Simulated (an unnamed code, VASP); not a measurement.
# MnS in two plane-wave programs

One calculation is typed for both programs; each brings its own data sets and cutoff. How far apart do they land? The start cell is built, not measured: As first built, before any earlier steps moved the atoms (in the runner's words): it takes the MnSe structure with some of its atoms replaced by other elements, volume scaled by an estimate. The cell is taken from a series of VASP runs on this material, whose earlier steps may have relaxed, scaled or displaced it; both programs get it as it stands.

Method: plane waves, with VASP 6.6.1 beside it; relaxation of cell and atoms at r2SCAN, DFT+U, in the unnamed code.

## Step 1: The starting structure

It takes space group Fm-3m (No. 225, cubic). Conventional cell: a = 5.250 Å, b = 5.250 Å, c = 5.250 Å, α = 90.00°, β = 90.00°, γ = 90.00°. Mn has 6 S at 2.62 Å nearest. S has 6 Mn at 2.62 Å nearest. As first built, before any earlier steps moved the atoms (in the runner's words): sites of the MnSe structure (space group 225) filled with other elements, volume scaled by an estimate. Farther neighbours and most contacts between anions are not listed.

## Step 2: unnamed code: relaxation of cell and atoms, r2SCAN, DFT+U

The unnamed code runs on its default PAW (the set named soft_2) files.

The relaxed volume is the usual yardstick between codes: its relative difference is about their pressure difference at one cell divided by the bulk modulus.

input.yaml reads:

```yaml
crystal:
  lattice:
    - [0.0, 2.6248614302, 2.6248614302]
    - [2.6248614302, 0.0, 2.6248614302]
    - [2.6248614302, 2.6248614302, 0.0]
  atoms:
    - { symbol: Mn, position: [0.0, 0.0, 0.0], spin: 4.0 }
    - { symbol: S, position: [0.5, 0.5, 0.5] }
hamiltonian:
  xc: r2scan
  pseudopotentials: { kind: paw }
  hubbard: { sites: [{ species: Mn, l: d, u_eff: 2.0 }] }
magnetization:
  spin_polarized: true
kpoints:
  mp_grid: { grid: [7, 7, 7] }
scf:
  occupations: { method: gaussian, width: 0.05 }
relax:
  f_tol: 0.01
  max_steps: 60
  cell: { stress_tol: 0.05 }
output:
  forces: true
  stress: true
```

Run with:

```sh
dft run input.yaml --threads 4 --pin off --max-ram 9216MiB --backend cpu --events-out ev --progress --plain --runs-dir out
```

Numbers of over 12 decimals in the logs are rounded to 6 here.

Log:

```text
Mn: projections on atomic orbitals take those of the free atom [Ne] 3s2 3p6 3d5 4s2, of charge +0.00 (hamiltonian.pseudopotentials.projection_atoms); the dataset's partial waves leave at most 9.0e-7 of an orbital's norm unspanned inside its sphere
S: projections on atomic orbitals take those of the free atom [Ne] 3s2 3p4, of charge +0.00 (hamiltonian.pseudopotentials.projection_atoms); the dataset's partial waves leave at most 1.6e-7 of an orbital's norm unspanned inside its sphere
Engine: dft, aarch64-unknown-linux-gnu
Pseudopotentials: kind: paw
Pseudopotential: Mn, paw, valence charge 15, recommended cutoff 500 eV (meta_gga), Mn.paw
Pseudopotential: S, paw, valence charge 6, recommended cutoff 500 eV (meta_gga), S.paw
Functional definition: r2SCAN
  parameter k0 = 0.174
  parameter k1 = 0.065
  parameter a1 = 4.9479
  exchange = r2scan_x(k0 = k0, k1 = k1, a1 = a1)
  correlation = r2scan_c
Crystal: 2 atoms, lattice volume = 36.170 Å³
Basis set: ecut = 500 eV, 941 PW (Γ), exchange–correlation on 120×120×120 points (64 copies of the dense FFT grid, shifted against one another)
Bands: 17, of which v1, the nominal top of the filled ones, is band 11 counted from 1 (10 counted from 0)
Symmetry: 48 space group operations
Space group: Fm-3m (ITA 225), of the structure as read, at distance tolerance 3.3e-5 Å
Magnetic group: BNS 225.116 (UNI 1618), of the structure as read, at distance tolerance 3.3e-5 Å
k-points: 20 of 343
Non-local potential: Mn, projectors of the file, l = 0: 3, l = 1: 2, l = 2: 3, l = 3: 1
Non-local potential: S, projectors of the file, l = 0: 2, l = 1: 2, l = 2: 2
PAW form: soft (Blöchl's): semilocal exchange-correlation on the pseudo side does not see the compensation charge
PAW frozen core: Mn, regenerated for the run's functional (the file was generated under x = pbe(κ = 0.804, μ = 0.219515), c = pbe(β = 0.066725))
PAW frozen core: S, regenerated for the run's functional (the file was generated under x = pbe(κ = 0.804, μ = 0.219515), c = pbe(β = 0.066725))
PAW one-centre angular grid: Mn, 590 points (default); XC on 160 Gauss nodes
PAW one-centre angular grid: S, 302 points (default); XC on 160 Gauss nodes
Initial density: superposition of atomic densities (chi_scale 0.1, normalization cell, long waves kept (reshape's long-wave potential 0.00 eV rms))
Starting moments: Σ|m| = 4 μB on 1 of 2 sites
Initial wavefunctions: pseudopotential atomic-orbital guess
Functional: x = r2scan, c = r2scan; τ floored in thin density (d = 2e-4 eV/Å³)
SCF iter   1: F=—  HF=-4811.532959 eV  |F-HF|=—  |Δ(HF+E_count)|=         —  Δρ=1.01e-1 (↑1.01e-1 ↓2.34e-2)  dr2=2.30e0  dr2_τ=1.42e-2  dr2_m=1.13e0  M=4.865 μB ∫|m|=4.865 μB  β_m=1.00  ethr=3.10e-3  ⟨swp⟩=4.5  Hψ=3206  notcnv=0
preconditioner: auto → Kerker (q_TF=auto, 2.492 Å⁻¹)  [metal: Δε(μ)=0.034 eV  Ē_g=10.657 eV  σ=0.050 eV  W_gap=0.36  n_scr=14 (ndim 8)  ℏωp=22.3 eV  f_vac=0.000  D(μ)=1.48/eV (n_scr^D=14)]
spin=Collinear: Kerker preconditioning applied to the charge; magnetization (m = ρ↑ − ρ↓) channel mixes plain (no charge-response kernel on spin).
SCF iter   2: F=—  HF=-4811.202344 eV  |F-HF|=—  |Δ(HF+E_count)|=   3.31e-1  Δρ=3.28e-2 (↑3.28e-2 ↓1.16e-2)  dr2=4.98e-1  dr2_τ=9.65e-3  dr2_m=6.39e-2  M=5.000 μB ∫|m|=5.000 μB  β_m=1.00  ethr=3.10e-3  ⟨swp⟩=2.2  Hψ=1525  notcnv=0  defer=62  κ⁻¹=1.0e0(r=1)
preconditioner: auto → none  [insulator: Δε(μ)=0.403 eV  Ē_g=10.892 eV  σ=0.050 eV  W_gap=1.00  n_scr=14 (ndim 8)  ℏωp=22.3 eV  f_vac=0.000  D(μ)=0.00/eV (n_scr^D=0)  ε∞_Penn≈5.2]
SCF iter   3: F=—  HF=-4811.290035 eV  |F-HF|=—  |Δ(HF+E_count)|=   8.77e-2  Δρ=8.85e-3 (↑8.85e-3 ↓6.53e-3)  dr2=6.05e-2  dr2_τ=1.76e-3  dr2_m=2.82e-3  M=5.000 μB ∫|m|=5.000 μB  β_m=1.00  ethr=2.37e-3  ⟨swp⟩=2.9  Hψ=1166  notcnv=0  defer=62  κ⁻¹=3.0e-2(r=2)
SCF iter   4: F=—  HF=-4811.416444 eV  |F-HF|=—  |Δ(HF+E_count)|=   1.26e-1  Δρ=3.99e-3 (↑3.99e-3 ↓3.33e-3)  dr2=6.81e-3  dr2_τ=1.66e-4  dr2_m=5.67e-4  M=5.000 μB ∫|m|=5.000 μB  β_m=1.00  ethr=2.88e-4  ⟨swp⟩=2.6  Hψ=1424  notcnv=0  defer=62  κ⁻¹=2.1e-3(r=3)
SCF iter   5: F=—  HF=-4811.486034 eV  |F-HF|=—  |Δ(HF+E_count)|=   6.96e-2  Δρ=1.42e-3 (↑9.97e-4 ↓1.42e-3)  dr2=2.70e-4  dr2_τ=4.14e-5  dr2_m=4.29e-4  M=5.000 μB ∫|m|=5.000 μB  β_m=1.00  ethr=3.24e-5  ⟨swp⟩=2.0  Hψ=1241  notcnv=0  defer=62
Mixer restart at iter 5: flushing history
spin-set hold released at iteration 5 (site moments contracting): the magnetisation degrees of freedom join the quasi-Newton model from the next iteration; the mixer history was flushed
SCF iter   6: F=—  HF=-4811.514654 eV  |F-HF|=—  |Δ(HF+E_count)|=   2.86e-2  Δρ=7.17e-4 (↑4.45e-4 ↓7.17e-4)  dr2=1.66e-4  dr2_τ=2.85e-6  dr2_m=7.92e-5  M=5.000 μB ∫|m|=5.000 μB  β_m=1.00  ethr=1.28e-6  ⟨swp⟩=2.0  Hψ=1149  notcnv=0  defer=62  κ⁻¹=1.0e0(r=1)
SCF iter   7: F=—  HF=-4811.548839 eV  |F-HF|=—  |Δ(HF+E_count)|=   3.42e-2  Δρ=2.75e-4 (↑2.75e-4 ↓1.16e-4)  dr2=2.35e-5  dr2_τ=1.04e-6  dr2_m=5.37e-6  M=5.000 μB ∫|m|=5.000 μB  β_m=1.00  ethr=7.90e-7  ⟨swp⟩=3.0  Hψ=1294  notcnv=0  defer=62  κ⁻¹=3.5e-2(r=2)
[...]
SCF iter   1: F=-4809.642246 eV  HF=-4810.821190 eV  |F-HF|=1.18e0  |Δ(HF+E_count)|=         —  Δρ=9.27e-2 (↑9.27e-2 ↓2.37e-2)  dr2=2.64e0  dr2_τ=2.19e-2  dr2_m=7.96e-1  M=4.827 μB ∫|m|=4.827 μB  β_m=1.00  ethr=3.10e-3  ⟨swp⟩=4.5  Hψ=3354  notcnv=0
preconditioner: auto → none  [insulator: Δε(μ)=0.079 eV  Ē_g=10.529 eV  σ=0.050 eV  W_gap=0.54  n_scr=14 (ndim 8)  ℏωp=22.2 eV  f_vac=0.000  D(μ)=1.62/eV (n_scr^D=14)  ε∞_Penn≈5.4]
SCF iter   2: F=-4811.483543 eV  HF=-4810.488517 eV  |F-HF|=9.95e-1  |Δ(HF+E_count)|=   3.33e-1  Δρ=1.59e-2 (↑1.52e-2 ↓1.59e-2)  dr2=1.79e-1  dr2_τ=9.35e-3  dr2_m=4.31e-2  M=5.000 μB ∫|m|=5.000 μB  β_m=1.00  ethr=3.10e-3  ⟨swp⟩=2.8  Hψ=1687  notcnv=0  defer=59  κ⁻¹=1.0e0(r=1)
SCF iter   3: F=-4811.528322 eV  HF=-4810.913145 eV  |F-HF|=6.15e-1  |Δ(HF+E_count)|=   4.25e-1  Δρ=7.90e-3 (↑7.90e-3 ↓7.19e-3)  dr2=6.66e-2  dr2_τ=9.57e-4  dr2_m=8.33e-4  M=5.000 μB ∫|m|=5.000 μB  β_m=1.00  ethr=8.52e-4  ⟨swp⟩=2.0  Hψ=1089  notcnv=0  defer=59  κ⁻¹=9.0e-3(r=2)
SCF iter   4: F=-4811.539084 eV  HF=-4811.242851 eV  |F-HF|=2.96e-1  |Δ(HF+E_count)|=   3.30e-1  Δρ=3.44e-3 (↑3.44e-3 ↓2.44e-3)  dr2=8.67e-3  dr2_τ=2.45e-4  dr2_m=2.28e-4  M=5.000 μB ∫|m|=5.000 μB  β_m=1.20  ethr=3.17e-4  ⟨swp⟩=2.1  Hψ=1103  notcnv=0  defer=59
Mixer restart at iter 4: flushing history
spin-set hold released at iteration 4 (site moments contracting): the magnetisation degrees of freedom join the quasi-Newton model from the next iteration; the mixer history was flushed
SCF iter   5: F=-4811.546797 eV  HF=-4811.390004 eV  |F-HF|=1.57e-1  |Δ(HF+E_count)|=   1.47e-1  Δρ=1.76e-3 (↑1.76e-3 ↓1.52e-3)  dr2=1.93e-3  dr2_τ=5.42e-5  dr2_m=4.17e-5  M=5.000 μB ∫|m|=5.000 μB  β_m=1.20  ethr=4.13e-5  ⟨swp⟩=2.0  Hψ=1308  notcnv=0  defer=59  κ⁻¹=1.0e0(r=1)
SCF iter   6: F=-4811.550063 eV  HF=-4811.503113 eV  |F-HF|=4.69e-2  |Δ(HF+E_count)|=   1.13e-1  Δρ=1.12e-3 (↑1.12e-3 ↓8.67e-4)  dr2=7.40e-4  dr2_τ=1.46e-5  dr2_m=5.89e-5  M=5.000 μB ∫|m|=5.000 μB  β_m=1.20  ethr=9.21e-6  ⟨swp⟩=2.0  Hψ=1163  notcnv=0  defer=59  κ⁻¹=1.3e-1(r=2)
SCF iter   7: F=-4811.551399 eV  HF=-4811.549818 eV  |F-HF|=1.58e-3  |Δ(HF+E_count)|=   4.67e-2  Δρ=4.61e-4 (↑2.74e-4 ↓4.61e-4)  dr2=1.17e-4  dr2_τ=5.23e-6  dr2_m=8.30e-6  M=5.000 μB ∫|m|=5.000 μB  β_m=1.20  ethr=3.52e-6  ⟨swp⟩=2.0  Hψ=1209  notcnv=0  defer=59  κ⁻¹=3.5e-2(r=3)
SCF iter   8: F=-4811.551462 eV  HF=-4811.551432 eV  |F-HF|=3.04e-5  |Δ(HF+E_count)|=   1.61e-3  Δρ=1.69e-4 (↑1.40e-4 ↓1.69e-4)  dr2=2.22e-5  dr2_τ=1.01e-6  dr2_m=8.54e-8  M=5.000 μB ∫|m|=5.000 μB  β_m=1.20  ethr=5.57e-7  ⟨swp⟩=2.0  Hψ=1043  notcnv=0  defer=59  κ⁻¹=6.5e-3(r=4)
SCF iter   9: F=-4811.551471 eV  HF=-4811.551467 eV  |F-HF|=3.51e-6  |Δ(HF+E_count)|=   3.53e-5  Δρ=5.27e-5 (↑4.75e-5 ↓5.27e-5)  dr2=2.19e-6  dr2_τ=6.09e-8  dr2_m=8.43e-8  M=5.000 μB ∫|m|=5.000 μB  β_m=1.20  ethr=1.06e-7  ⟨swp⟩=2.0  Hψ=1100  notcnv=0  defer=59  κ⁻¹=2.6e-4(r=5)
SCF iter  10: F=-4811.551472 eV  HF=-4811.551470 eV  |F-HF|=1.56e-6  |Δ(HF+E_count)|=   2.88e-6  Δρ=3.21e-5 (↑3.21e-5 ↓2.78e-5)  dr2=5.81e-7  dr2_τ=1.80e-8  dr2_m=5.22e-8  M=5.000 μB ∫|m|=5.000 μB  β_m=1.20  ethr=1.04e-8  ⟨swp⟩=2.0  Hψ=961  notcnv=0  defer=59  κ⁻¹=9.0e-5(r=6)
SCF iter  11: F=-4811.551472 eV  HF=-4811.551472 eV  |F-HF|=9.62e-8  |Δ(HF+E_count)|=   1.83e-6  Δρ=5.49e-6 (↑4.06e-6 ↓5.49e-6)  dr2=2.35e-8  dr2_τ=8.68e-10  dr2_m=1.22e-9  M=5.000 μB ∫|m|=5.000 μB  β_m=1.20  ethr=4.76e-10  ⟨swp⟩=1.0  Hψ=1876  notcnv=0  κ⁻¹=5.7e-6(r=7)
SCF iter  12: F=-4811.551472 eV  HF=-4811.551472 eV  |F-HF|=4.26e-8  |Δ(HF+E_count)|=   6.92e-8  Δρ=2.62e-6 (↑2.62e-6 ↓2.51e-6)  dr2=2.99e-9  dr2_τ=1.43e-10  dr2_m=2.79e-10  M=5.000 μB ∫|m|=5.000 μB  ethr=1.12e-10  ⟨swp⟩=2.2  Hψ=1272  notcnv=0
SCF 1 converged in 12 iterations: F = -4811.551472 eV  dr2 = 2.99e-9
SCF converged after 7 iterations
Stability not checked: this state was not tested for a lower state beside it, because the mixer in use, unlike msr1, does not test its closes by its own steps (another_mixer; see scf.mixing.algorithm and scf.lower_state_search)
Magnetization: 5.0000 μB (13.0000 up, 8.0000 down)
Absolute magnetization: 5.0000 μB (∫|ρ↑−ρ↓|, with the PAW one-centre terms)
Spin contamination: 0.0116 ħ² per cell (⟨S²⟩ above its minimum at these occupations)
Per-site moments (μB) at R_I (Å): [(4.542140, 1.085730), (0.129878, 1.085730)]
Free energy (F): -4811.551472 eV
Harris-Foulkes:  -4811.551472 eV  (|F-HF|=6.37e-12)
Internal energy: -4811.551472 eV  (E = F + TS)
E sigma→0 (E₀):  -4811.551472 eV
Fermi energy:    10.035241 eV
--- Per-component energies (eV) ---
  E_band       = -334.632217
  E_kinetic    = 404.753785
  E_local      = -2487.131408  (includes V_loc(G=0)·N_el)
  E_nonlocal   = 284.478568
  E_hartree    = 1018.779796
  E_xc         = -198.671450
  E_vxc        = -251.397469  (∫ρ·V_xc dr)
  E_hubbard    = 0.269507  (on-site DFT+U / exact-exchange correction)
  E_vhub       = -4.710441  (the Hubbard potential's part of the band-sum identity)
  E_paw        = -1928.690820  (= ΣΔE_a)
  E_vpaw       = -333.230035  (= ΣTr[D̂ρ^β])
  E_aug_tail   = -0.000003  (compensation charges beyond the density's cutoff)
  E_vtau       = 15.045150  (kinetic-family band-sum trace: ∫τ·v_τ [+ j·A + Jᵃ·Aᵃ] dr)
  E_ewald      = -1904.946637
  E_core_change = -0.392810  (= ΣΔE_core)
  E_smearing   = -0.000000  (= −TS)
  E_closure    = 0.000000  (closes the sum)
  Σ components = -4811.551472   (vs F -4811.551472, Δ=0.00e0)
--- Forces (eV/Å), atoms counted from 1 ---
  atom   1  Mn    -0.00000000     0.00000000     0.00000000
  atom   2  S      0.00000000    -0.00000000    -0.00000000
  max |Σ_I F_I| component: 2.96e-30 eV/Å
--- Stress (GPa, compression-positive) ---
       -0.040337       0.000000      -0.000000
        0.000000      -0.040337      -0.000000
       -0.000000      -0.000000      -0.040337
  P = ⅓ Tr σ = -0.0403 GPa (-0.403 kbar)
--- Relaxed structure (2 steps of the walk, 2 accepted, 1 SCFs on fresh bases) ---
  F+E_penalty+E_count = -4811.55147200 eV   max|allowed force component| = 2.202e-30 eV/Å   (the final SCF, on the basis selected at the relaxed cell)
  cell:  # Å, volume = 36.4690 Å³
    - [0, 2.632074, 2.632074]
    - [2.632074, 0, 2.632074]
    - [2.632074, 2.632074, 0]
  atoms:
    - { symbol: Mn, position: [0, 0, 0] }
    - { symbol: S, position: [0.5, 0.5, 0.5] }
```

Wall time 7.1 s (4 threads of Arm Neoverse V1, shared host); peak memory 0.47 GiB; 24 s of CPU time.

(Continued in part 2 of 2.)

[Lines on the potential files, build, host, timing and source positions are cut from VASP's logs without a mark.]

[Logs are printed without paths, hosts, clocks, repeated set-up lines and the standing remarks that a program may print on its own settings, such as how far it seeks lower states.]

[Hosts, paths, dates, database ids (printed as entryN), source tags and the programs' standing remarks are cut or masked in the printed files.]
